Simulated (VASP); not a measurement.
# BaBr2 (Pnma) in VASP: relaxation of cell and atoms with LDA

Aim: the relaxation of cell and atoms of BaBr2 with LDA.

Program: VASP 6.6.1. These are calculated values, not measurements. Logs are shortened: lines on timing, memory, paths and dates and some standing lists are left out, and cuts for length are marked.

**1. The cell of the first run**

It takes space group Pnma (No. 62, orthorhombic). Conventional cell: a = 8.338 Å, b = 5.014 Å, c = 10.043 Å, α = 90.00°, β = 90.00°, γ = 90.00°. Within 4.3 Å of Ba (site symmetry m) lie 9 Br at 3.25 to 3.80 Å. Br (site symmetry m) has 5 Ba at 3.41 to 3.80 Å and 10 Br at 3.85 to 4.47 Å within 4.5 Å. Br (site symmetry m) has 4 Ba at 3.25 to 3.33 Å and 8 Br at 3.75 to 4.16 Å within 4.3 Å.

**2. Relaxation of cell and atoms, LDA**

INCAR

```
ALGO = Normal
EDIFF = 1E-6
EDIFFG = -0.01
ENCUT = 600
IBRION = 2
ISIF = 3
ISMEAR = -1
KPAR = 4
LASPH = T
LCHARG = F
LREAL = F
LWAVE = F
NELM = 100
NSW = 80
PREC = Accurate
SIGMA = 0.01
```

KPOINTS

```
k-points
0
Gamma
  4 6 3
```

POSCAR

```
BaBr2
1.0
    8.3378166000      0.0000000000      0.0000000000
    0.0000000000      5.0136573000      0.0000000000
    0.0000000000      0.0000000000     10.0433681000
Ba Br
4 8
Direct
    0.2477688700      0.2500000000      0.8834063000
    0.7522311300      0.7500000000      0.1165937000
    0.7477688700      0.2500000000      0.6165937000
    0.2522311300      0.7500000000      0.3834063000
    0.0262731300      0.2500000000      0.1691466200
    0.9737268700      0.7500000000      0.8308533800
    0.5262731300      0.2500000000      0.3308533800
    0.4737268700      0.7500000000      0.6691466200
    0.3566470900      0.7500000000      0.0713078800
    0.6433529100      0.2500000000      0.9286921200
    0.8566470900      0.7500000000      0.4286921200
    0.1433529100      0.2500000000      0.5713078800
```

Potentials or basis: VASP PAW LDA potentials, release 64 (Ba_sv, Br).

Launch:

```
cat potpaw_LDA.64/Ba_sv/POTCAR potpaw_LDA.64/Br/POTCAR > POTCAR
mpirun -np 4 vasp_std > vasp.out
```

OUTCAR:

```text
EDIFF = 1E-6
   EDIFFG = -0.01
   ENCUT = 600
   IBRION = 2
   ISIF = 3
   ISMEAR = -1
   LASPH = T
   LREAL = F
   NELM = 100
   NSW = 80
   PREC = Accurate

 ion  position               nearest neighbor table
   1  0.248  0.250  0.883-  12 3.25   9 3.27   9 3.27  10 3.33   5 3.41   6 3.43   6 3.43
   2  0.752  0.750  0.117-  11 3.25  10 3.27  10 3.27   9 3.33   6 3.41   5 3.43   5 3.43
   3  0.748  0.250  0.617-  10 3.25  11 3.27  11 3.27  12 3.33   7 3.41   8 3.43   8 3.43
   4  0.252  0.750  0.383-   9 3.25  12 3.27  12 3.27  11 3.33   8 3.41   7 3.43   7 3.43
   5  0.026  0.250  0.169-   1 3.41   2 3.43   2 3.43
   6  0.974  0.750  0.831-   2 3.41   1 3.43   1 3.43
   7  0.526  0.250  0.331-   3 3.41   4 3.43   4 3.43
   8  0.474  0.750  0.669-   4 3.41   3 3.43   3 3.43
   9  0.357  0.750  0.071-   4 3.25   1 3.27   1 3.27   2 3.33
  10  0.643  0.250  0.929-   3 3.25   2 3.27   2 3.27   1 3.33
  11  0.857  0.750  0.429-   2 3.25   3 3.27   3 3.27   4 3.33
  12  0.143  0.250  0.571-   1 3.25   4 3.27   4 3.27   3 3.33

  LATTYP: Found a simple orthorhombic cell.
 ALAT       =     5.0136573000
 B/A-ratio  =     1.6630208451
 C/A-ratio  =     2.0032019540

  Lattice vectors:

 A1 = (   0.0000000000,  -5.0136573000,   0.0000000000)
 A2 = (   8.3378166000,   0.0000000000,   0.0000000000)
 A3 = (   0.0000000000,   0.0000000000,  10.0433681000)

Analysis of symmetry for initial positions (statically):
=====================================================================
 Subroutine PRICEL returns:
 Original cell was already a primitive cell.

 Routine SETGRP: Setting up the symmetry group for a
 simple orthorhombic supercell.

 Subroutine GETGRP returns: Found  8 space group operations
 (whereof  2 operations were pure point group operations)
 out of a pool of  8 trial point group operations.

The static configuration has the point symmetry S_2 .
 The point group associated with its full space group is D_2h.

Analysis of symmetry for dynamics (positions and initial velocities):
=====================================================================
 Subroutine PRICEL returns:
 Original cell was already a primitive cell.

 Routine SETGRP: Setting up the symmetry group for a
 simple orthorhombic supercell.

 Subroutine GETGRP returns: Found  8 space group operations
 (whereof  2 operations were pure point group operations)
 out of a pool of  8 trial point group operations.

The dynamic configuration has the point symmetry S_2 .
 The point group associated with its full space group is D_2h.

 Subroutine INISYM returns: Found  8 space group operations
 (whereof  2 operations are pure point group operations),
 and found     1 'primitive' translations

----------------------------------------------------------------------------------------

                                     Primitive cell

  volume of cell :     419.8425

  direct lattice vectors                    reciprocal lattice vectors
     8.337816600  0.000000000  0.000000000     0.119935476  0.000000000  0.000000000
     0.000000000  5.013657300  0.000000000     0.000000000  0.199455196  0.000000000
     0.000000000  0.000000000 10.043368100     0.000000000  0.000000000  0.099568192

  length of vectors
     8.337816600  5.013657300 10.043368100     0.119935476  0.199455196  0.099568192

  position of ions in fractional coordinates (direct lattice)
     0.247768870  0.250000000  0.883406300
     0.752231130  0.750000000  0.116593700
     0.747768870  0.250000000  0.616593700
     0.252231130  0.750000000  0.383406300
     0.026273130  0.250000000  0.169146620
     0.973726870  0.750000000  0.830853380
     0.526273130  0.250000000  0.330853380
     0.473726870  0.750000000  0.669146620
     0.356647090  0.750000000  0.071307880
     0.643352910  0.250000000  0.928692120
     0.856647090  0.750000000  0.428692120
     0.143352910  0.250000000  0.571307880

  ion indices of the primitive-cell ions
   primitive index   ion index
                 1           1
                 2           2
                 3           3
                 4           4
                 5           5
                 6           6
                 7           7
                 8           8
                 9           9
                10          10
                11          11
                12          12

----------------------------------------------------------------------------------------

 KPOINTS: k-points

Automatic generation of k-mesh.
 Grid dimensions read from file:
 generate k-points for:    4    6    3

 Generating k-lattice:

  Cartesian coordinates                     Fractional coordinates (reciprocal lattice)
     0.029983869  0.000000000  0.000000000     0.250000000  0.000000000  0.000000000
     0.000000000  0.033242533  0.000000000     0.000000000  0.166666667  0.000000000
     0.000000000  0.000000000  0.033189397     0.000000000  0.000000000  0.333333333

  Length of vectors
     0.029983869  0.033242533  0.033189397

  Shift w.r.t. Gamma in fractional coordinates (k-lattice)
     0.000000000  0.000000000  0.000000000

 Subroutine IBZKPT returns following result:
 ===========================================

 Found     24 irreducible k-points:

 Following reciprocal coordinates:
            Coordinates               Weight
  0.000000  0.000000  0.000000      1.000000
  0.250000  0.000000  0.000000      2.000000
  0.500000  0.000000  0.000000      1.000000
  0.000000  0.166667  0.000000      2.000000
  0.250000  0.166667  0.000000      4.000000
  0.500000  0.166667  0.000000      2.000000
[... 16 lines left out ...]
  0.250000  0.500000  0.333333      4.000000
  0.500000  0.500000  0.333333      2.000000
   k-points           NKPTS =     24   k-points in BZ     NKDIM =     24   number of bands    NBANDS=     57
   number of dos      NEDOS =    301   number of ions     NIONS =     12
   total plane-waves  NPLWV = 224000
   dimension x,y,z NGX =    70 NGY =   40 NGZ =   80
   dimension x,y,z NGXF=   140 NGYF=   80 NGZF=  160
   ions per type =               4   8
   NGX,Y,Z   is equivalent  to a cutoff of  13.96, 13.26, 13.24 a.u.
   NGXF,Y,Z  is equivalent  to a cutoff of  27.91, 26.53, 26.48 a.u.
 SYSTEM =  unknown system
   PREC   = accura    normal or accurate (medium, high low for compatibility)
   ISTART =      0    job   : 0-new  1-cont  2-samecut
   ICHARG =      2    charge: 1-file 2-atom 10-const
   ISPIN  =      1    spin polarized calculation?
   LNONCOLLINEAR =      F non collinear calculations
   LSORBIT =      F    spin-orbit coupling
   LASPH  =      T    aspherical Exc in radial PAW
   ENCUT  =  600.0 eV  44.10 Ry    6.64 a.u.  16.65 10.01 20.06*2*pi/ulx,y,z
   NELM   =    100;   NELMIN=  2; NELMDL= -5     # of ELM steps
   EDIFF  = 0.1E-05   stopping-criterion for ELM
   LREAL  =      F    real-space projection
   EDIFFG = -.1E-01   stopping-criterion for IOM
   NSW    =     80    number of steps for IOM
   IBRION =      2    ionic relax: 0-MD 1-quasi-New 2-CG
   NFREE  =      1    steps in history (QN), initial steepest desc. (CG)
   ISIF   =      3    stress and relaxation
   ISYM   =      2    0-nonsym 1-usesym 2-fastsym
   POTIM  = 0.5000    time-step for ionic-motion
   TEBEG  =    0.0;   TEEND  =   0.0 temperature during run
   PSTRESS=    0.0 pullay stress
   NELECT =      96.0000    total number of electrons
   NUPDOWN=      -1.0000    fix difference up-down
   EMIN   =  10.00;   EMAX   =-10.00  energy-range for DOS
   EFERMI =   0.00;   METHOD = LEGACY
   ISMEAR =    -1;   SIGMA  =   0.01  broadening in eV -4-tet -1-fermi 0-gaus
   EFERMI_NEDOS =   21; number of points for ismear=-14 and -15
   IALGO  =     38    algorithm
   IMIX   =      4    mixing-type and parameters
     AMIX     =   0.40;   BMIX     =  1.00
     AMIX_MAG =   1.60;   BMIX_MAG =  1.00
  volume/ion in A,a.u.               =      34.99       236.10
  Fermi-wavevector in a.u.,A,eV,Ry     =   1.001082  1.891771 13.635293  1.002166
  Thomas-Fermi vector in A             =   2.133481
   LORBIT       =      0    0 simple, 1 ext, 2 COOP (PROOUT), +10 PAW based schemes
   GGA     = CA    functional components
   LHFCALC =     F    Hartree Fock is set to
   AEXX    =    0.0000 exact exchange contribution
   IVDW    =     0    specifies the selected vdW correction
   LEPSILON=     F    determine dielectric tensor
   LRPA    =     F    only Hartree local field effects (RPA)
 conjugate gradient relaxation of ions
 non-spin polarized calculation
  energy-cutoff  :      600.00
  volume of cell :      419.84
 maximum number of plane-waves:     14048
 NGX is ok and might be reduce to    70
   NGX = 33   NGY = 21   NGZ = 41

--------------------------------------- Ionic step        1  -------------------------------------------

 number of electron      95.9999990 magnetization

 Free energy of the ion-electron system (eV)
  ---------------------------------------------------
  ext. energy  EPLUGINS =         0.00000000
  ---------------------------------------------------
  free energy    TOTEN  =       -52.64496386 eV

  energy without entropy =      -52.64496386  energy(sigma->0) =      -52.64496386

------------------------ aborting loop because EDIFF is reached ----------------------------------------

  FORCE on cell =-STRESS in cart. coord.  units (eV):
  Direction    XX          YY          ZZ          XY          YZ          ZX
  --------------------------------------------------------------------------------------
  -------------------------------------------------------------------------------------
  Total       -7.0815644     -7.2307488     -7.3742759      0.0000000      0.0000000      0.0000000
  in kB      -27.0242362    -27.5935445    -28.1412640      0.0000000      0.0000000      0.0000000
  external PRESSURE =     -27.5863482 kB  Pullay stress =       0.0000000 kB
[... 119 lines left out ...]
  FREE ENERGIE OF THE ION-ELECTRON SYSTEM (eV)
  ---------------------------------------------------
  free  energy   TOTEN  =       -52.9950031062 eV

  energy  without entropy=      -52.9950031062  energy(sigma->0) =      -52.99500311

[... ionic steps 4 to 12 ...]

--------------------------------------- Ionic step       13  -------------------------------------------

 number of electron      96.0000002 magnetization

------------------------ aborting loop because EDIFF is reached ----------------------------------------

  FORCE on cell =-STRESS in cart. coord.  units (eV):
  Direction    XX          YY          ZZ          XY          YZ          ZX
  --------------------------------------------------------------------------------------
  -------------------------------------------------------------------------------------
  Total       -0.0948449      0.1738943      0.0865157      0.0000000      0.0000000      0.0000000
  in kB       -0.3992149      0.7319449      0.3641564      0.0000000      0.0000000      0.0000000
  external PRESSURE =       0.2322955 kB  Pullay stress =       0.0000000 kB
[... 77 lines left out ...]
  energy  without entropy=      -53.0068020628  energy(sigma->0) =      -53.00680206

--------------------------------------- Ionic step       15  -------------------------------------------

 number of electron      96.0000002 magnetization

 Free energy of the ion-electron system (eV)
  ---------------------------------------------------
  ext. energy  EPLUGINS =         0.00000000
  ---------------------------------------------------
  free energy    TOTEN  =       -53.00711868 eV

  energy without entropy =      -53.00711868  energy(sigma->0) =      -53.00711868

 E-fermi :   0.9473     XC(G=0):  -9.1575

 val. band max:        0.6830501066   @ k =   0.0000   0.0000   0.0000
 cond. band min:       4.5695650042   @ k =   0.0000   0.0000   0.0000
 fundamental gap:      3.8865148976
 Fermi energy:         0.9472705595

 k-point     1 :       0.0000    0.0000    0.0000
  band No.  band energies     occupation
      1     -24.9876      2.00000
      2     -24.9745      2.00000
      3     -24.9725      2.00000
      4     -24.9706      2.00000
      5     -12.9945      2.00000
      6     -12.7595      2.00000
[... 1468 lines left out ...]
  FREE ENERGIE OF THE ION-ELECTRON SYSTEM (eV)
  ---------------------------------------------------
  free  energy   TOTEN  =       -53.0071186831 eV

  energy  without entropy=      -53.0071186831  energy(sigma->0) =      -53.00711868

 reached required accuracy - stopping structural energy minimisation
```

Wall time 22 min (4 MPI ranks of Intel Xeon 6975P-C (Granite Rapids), shared host); peak memory 0.79 GiB.

Results:

| Quantity | Value |
| --- | --- |
| Free energy | -53.0071 eV |
| Relaxed volume | 31.73 Å³/atom |
| Relaxed cell | a = 8.057 Å, b = 4.833 Å, c = 9.780 Å, α = 90.00°, β = 90.00°, γ = 90.00° |
| Space group after relaxing (to 0.1 Å) | Pnma (No. 62) |
| Energy gained by relaxing | 30.2 meV/atom |
| Ionic steps | 15 |
| Pressure after relaxing | 0.0 GPa |
| Largest force after relaxing | 0.009 eV/Å |
| Band gap on the k mesh | 3.89 eV |

Forces in eV/Å, atoms in the order of the input:
```
Ba  -0.003  0.000 -0.009
Ba   0.003  0.000  0.009
Ba  -0.003  0.000  0.009
Ba   0.003  0.000 -0.009
Br  -0.002  0.000 -0.006
Br   0.002  0.000  0.006
Br  -0.002  0.000  0.006
Br   0.002  0.000 -0.006
Br   0.002  0.000 -0.007
Br  -0.002  0.000  0.007
Br   0.002  0.000  0.007
Br  -0.002  0.000 -0.007
```

The path:
```
step  energy change (eV)  largest force (eV/Å)  pressure (GPa)  volume (Å³)
   1              0.0000                0.0777           -2.76       419.84
   2             -0.3493                0.0522           -0.15       384.29
   3             -0.3500                0.0581           -0.03       382.82
   4             -0.3499                0.0612            0.05       382.10
   5             -0.3518                0.0574            0.06       381.89
   6             -0.3548                0.0479            0.07       381.24
   7             -0.3550                0.0454            0.08       381.04
   8             -0.3569                0.0385           -0.04       381.97
   9             -0.3577                0.0363           -0.15       382.92
  10             -0.3591                0.0320           -0.09       382.23
  11             -0.3603                0.0371            0.06       380.30
  12             -0.3604                0.0338            0.02       380.72
  13             -0.3610                0.0255            0.02       380.64
  14             -0.3618                0.0216            0.02       380.40
  15             -0.3622                0.0093           -0.02       380.79
```

Final structure:
```
Ba Br
1.0
     8.05669    0.00000    0.00000
     0.00000    4.83259    0.00000
     0.00000    0.00000    9.78019
Ba Br
4 8
Cartesian
  1.9977 1.2081 8.6033
  6.0590 3.6244 1.1769
  6.0260 1.2081 6.0670
  2.0307 3.6244 3.7132
  0.2528 1.2081 1.6820
  7.8039 3.6244 8.0982
  4.2811 1.2081 3.2081
  3.7756 3.6244 6.5721
  2.8705 3.6244 0.6755
  5.1862 1.2081 9.1047
  6.8988 3.6244 4.2146
  1.1578 1.2081 5.5656
```

Caveat: spin-orbit coupling is left out, which moves the levels of the heavy elements; an odd mesh through Γ misses points on the zone boundary, where band edges can lie.
